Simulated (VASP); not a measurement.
# TiN (Osbornite) (Fm-3m) in VASP: notebook, part 2 of 2

VASP 6.6.1. Earlier steps stand in the parts before.

**3. Single point, LDA, collinear spin, ferromagnetic start**

Input file INCAR:

```
PREC = Accurate
ENCUT = 300
EDIFF = 1E-6
ISMEAR = -1
SIGMA = 0.05
LREAL = F
LASPH = T
NELM = 100
ALGO = Normal
ISIF = 2
LWAVE = F
LCHARG = T
ISPIN = 2
MAGMOM = 1 0
LORBIT = 11
LMAXMIX = 4
GGA = CA
LVHAR = T
KPAR = 4
```

Input file KPOINTS:

```
regular mesh
0
Gamma
  5 5 5
```

Input file POSCAR:

```
TiN
1.0
    0.0000000000      2.1190000000      2.1190000000
    2.1190000000      0.0000000000      2.1190000000
    2.1190000000      2.1190000000      0.0000000000
Ti N
1 1
Direct
    0.0000000000      0.0000000000      0.0000000000
    0.5000000000      0.5000000000      0.5000000000
```

Potentials or basis: VASP PAW LDA potentials, release 64 (Ti_sv, N).

The run is started by

```bash
cat potpaw_LDA.64/Ti_sv/POTCAR potpaw_LDA.64/N/POTCAR > POTCAR
mpirun -np 4 vasp_std > vasp.out
```

Run time: 5.2 s. Hardware: 4 MPI ranks of Intel Xeon Platinum 8375C at 2.90GHz (Ice Lake), shared host; peak memory 0.1 GiB.

The run converged, but a check on its numbers failed (symmetry, net force, bounds or a known fault of this set-up), so they aren't taken as properties of the crystal.

Caveat: the k mesh is coarse (spacing up to 0.51 Å⁻¹), so the values aren't converged; the cutoff lies under the usual one of these potentials, so the numbers hold a large basis-set error; the pressure on the cell as given is tens of GPa.

**4. Single point, LDA, collinear spin, ferromagnetic start**

Edit INCAR of step 3 so:

```diff
@@ -1,3 +1,3 @@
 PREC = Accurate
-ENCUT = 300
+ENCUT = 520
 EDIFF = 1E-6
```

Input file KPOINTS:

```
regular mesh
0
Gamma
  12 12 12
```

POSCAR is that of step 3.

The run is started by

```bash
cat potpaw_LDA.64/Ti_sv/POTCAR potpaw_LDA.64/N/POTCAR > POTCAR
mpirun -np 4 vasp_std > vasp.out
```

It took 18 s on 4 MPI ranks of Intel Xeon Platinum 8375C at 2.90GHz (Ice Lake), shared host; peak memory 0.14 GiB.

The run converged. Its results:

```yaml
Free_energy: -21.6436 eV
Pressure: -12.8 GPa
Band_gap_on_the_k_mesh: none (metal or under the smearing width)
Net_moment: 0.00 μB per cell
Valence_electrons_inside_the_program's_atomic_spheres: Ti 10.42; N 3.71
```

Levels at points of the mesh, in eV from the Fermi level:
Spin up:
```tsv
k point	band 5	band 6	band 7	band 8	band 9	band 10	band 11	band 12	band 13
(0.00, 0.00, 0.00)	-16.79	-1.94	-1.94	-1.94	-0.59	-0.59	-0.59	0.61	0.61
(0.50, 0.00, 0.00)	-14.25	-8.02	-5.43	-5.43	1.74	1.74	2.42	5.82	5.82
(0.50, 0.50, 0.00)	-15.36	-5.72	-3.13	-3.13	-3.06	1.68	2.45	2.45	3.74
```
Spin down:
```csv
k point,band 6,band 7,band 8,band 9,band 10,band 11,band 12,band 13
"(0.00, 0.00, 0.00)",-1.94,-1.94,-1.94,-0.59,-0.59,-0.59,0.61,0.61
"(0.50, 0.00, 0.00)",-8.02,-5.43,-5.43,1.74,1.74,2.42,5.82,5.82
"(0.50, 0.50, 0.00)",-5.72,-3.13,-3.13,-3.06,1.68,2.45,2.45,3.74
```

**5. Single point, PBEsol, collinear spin, ferromagnetic start**

Edit INCAR of step 4 so:

```diff
@@ -1,3 +1,3 @@
 PREC = Accurate
-ENCUT = 520
+ENCUT = 250
 EDIFF = 1E-6
@@ -16,3 +16,3 @@
 LMAXMIX = 4
-GGA = CA
+GGA = PS
 LVHAR = T
```

KPOINTS is that of step 4.

POSCAR is that of step 4.

Potentials or basis: VASP PAW PBE potentials, release 64 (Ti_sv, N).

The run is started by

```bash
cat potpaw_PBE.64/Ti_sv/POTCAR potpaw_PBE.64/N/POTCAR > POTCAR
mpirun -np 4 vasp_std > vasp.out
```

OUTCAR:

```text
PREC = Accurate
   ENCUT = 250
   EDIFF = 1E-6
   ISMEAR = -1
   LREAL = F
   LASPH = T
   NELM = 100
   ISIF = 2
   ISPIN = 2
   LORBIT = 11
   GGA = PS

 ion  position               nearest neighbor table
   1  0.000  0.000  0.000-   2 2.12   2 2.12   2 2.12   2 2.12   2 2.12   2 2.12
   2  0.500  0.500  0.500-   1 2.12   1 2.12   1 2.12   1 2.12   1 2.12   1 2.12

  LATTYP: Found a face centered cubic cell.
 ALAT       =     4.2380000000

  Lattice vectors:

[... 984 lines left out ...]
  in kB     -579.2150605   -579.2150605   -579.2150605      0.0000000      0.0000000      0.0000000
  external PRESSURE =    -579.2150605 kB  Pullay stress =       0.0000000 kB

 VOLUME and BASIS-vectors are now :
 -----------------------------------------------------------------------------
  energy-cutoff  :      250.00
  volume of cell :       19.03
      direct lattice vectors                 reciprocal lattice vectors
     0.000000000  2.119000000  2.119000000    -0.235960359  0.235960359  0.235960359
     2.119000000  0.000000000  2.119000000     0.235960359 -0.235960359  0.235960359
     2.119000000  2.119000000  0.000000000     0.235960359  0.235960359 -0.235960359

 POSITION                                       TOTAL-FORCE (eV/Angst)
 -----------------------------------------------------------------------------------
      0.00000      0.00000      0.00000         0.000000      0.000000      0.000000
      2.11900      2.11900      2.11900         0.000000      0.000000      0.000000
 -----------------------------------------------------------------------------------
    total drift:                                0.000000     -0.000000     -0.000000

  FREE ENERGIE OF THE ION-ELECTRON SYSTEM (eV)
  ---------------------------------------------------
  free  energy   TOTEN  =       -20.7879792465 eV

  energy  without entropy=      -20.7815765544  energy(sigma->0) =      -20.78477790

 total charge

# of ion       s       p       d       tot
------------------------------------------
    1        2.182   6.236   2.012  10.430
    2        1.324   2.228   0.000   3.552
--------------------------------------------------
tot          3.506   8.464   2.012  13.983

 magnetization (x)

# of ion       s       p       d       tot
------------------------------------------
    1        0.000   0.000   0.000   0.000
    2       -0.000  -0.000   0.000  -0.000
--------------------------------------------------
tot          0.000  -0.000   0.000   0.000
```

Wall time 8 s (4 MPI ranks of Intel Xeon Platinum 8375C at 2.90GHz (Ice Lake), shared host); peak memory 0.12 GiB.

The run converged, but a check on its numbers failed (symmetry, net force, bounds or a known fault of this set-up), so they aren't taken as properties of the crystal.

Caveat: the cutoff lies under the usual one of these potentials, so the numbers hold a large basis-set error; the pressure on the cell as given is tens of GPa; the PAW data sets were made with another functional, which shifts forces and pressure a little.

**6. Single point, PBE, collinear spin, ferromagnetic start**

Edit INCAR of step 5 so:

```diff
@@ -1,3 +1,3 @@
 PREC = Accurate
-ENCUT = 250
+ENCUT = 520
 EDIFF = 1E-6
@@ -16,3 +16,3 @@
 LMAXMIX = 4
-GGA = PS
+GGA = PE
 LVHAR = T
```

KPOINTS is that of step 5.

POSCAR is that of step 5.

Potentials or basis: VASP PAW PBE potentials, release 64 (Ti_sv, N).

The run is started by

```bash
cat potpaw_PBE.64/Ti_sv/POTCAR potpaw_PBE.64/N/POTCAR > POTCAR
mpirun -np 4 vasp_std > vasp.out
```

Wall time 24 s (4 MPI ranks of Intel Xeon Platinum 8375C at 2.90GHz (Ice Lake), shared host); peak memory 0.16 GiB.

The run converged. Its results:

| Quantity | Value |
| --- | --- |
| Free energy | -19.6403 eV |
| Pressure | 2.2 GPa |
| Band gap on the k mesh | none (metal or under the smearing width) |
| Net moment | 0.00 μB per cell |
| Valence electrons inside the program's atomic spheres | Ti 10.39; N 3.76 |

Levels at points of the mesh, in eV from the Fermi level:
Spin up:
| k point | band 6 | band 7 | band 8 | band 9 | band 10 | band 11 | band 12 | band 13 |
| --- | --- | --- | --- | --- | --- | --- | --- | --- |
| (0.00, 0.00, 0.00) | -2.00 | -2.00 | -2.00 | -0.58 | -0.58 | -0.58 | 0.62 | 0.62 |
| (0.50, 0.00, 0.00) | -8.05 | -5.45 | -5.45 | 1.73 | 1.73 | 2.40 | 5.79 | 5.79 |
| (0.50, 0.50, 0.00) | -5.80 | -3.19 | -3.19 | -3.04 | 1.68 | 2.43 | 2.43 | 3.66 |
Spin down:
```csv
k point,band 5,band 6,band 7,band 8,band 9,band 10,band 11,band 12,band 13
"(0.00, 0.00, 0.00)",-17.07,-2.00,-2.00,-2.00,-0.58,-0.58,-0.58,0.62,0.62
"(0.50, 0.00, 0.00)",-14.61,-8.05,-5.45,-5.45,1.73,1.73,2.40,5.79,5.79
"(0.50, 0.50, 0.00)",-15.66,-5.80,-3.19,-3.19,-3.04,1.68,2.43,2.43,3.66
```

**7. The runs side by side**

```csv
level,potentials or basis,gap on the mesh (eV),pressure (GPa),moment (μB)
PBEsol,"VASP PAW PBE potentials, release 64 (Ti_sv, N)",none,-6.5,0.00
LDA,"VASP PAW LDA potentials, release 64 (Ti_sv, N)",none,-12.8,0.00
PBE,"VASP PAW PBE potentials, release 64 (Ti_sv, N)",none,2.2,0.00
```

Alike in all rows: task single point; spin collinear, ferromagnetic start; cell as given; k mesh 12 × 12 × 12; cutoff (eV) 520; smearing fermi-dirac 0.05 eV.

Caveats: the PAW data sets were made with another functional, which shifts forces and pressure a little (some runs).

Absolute energies hang on the potentials; compare differences alone.
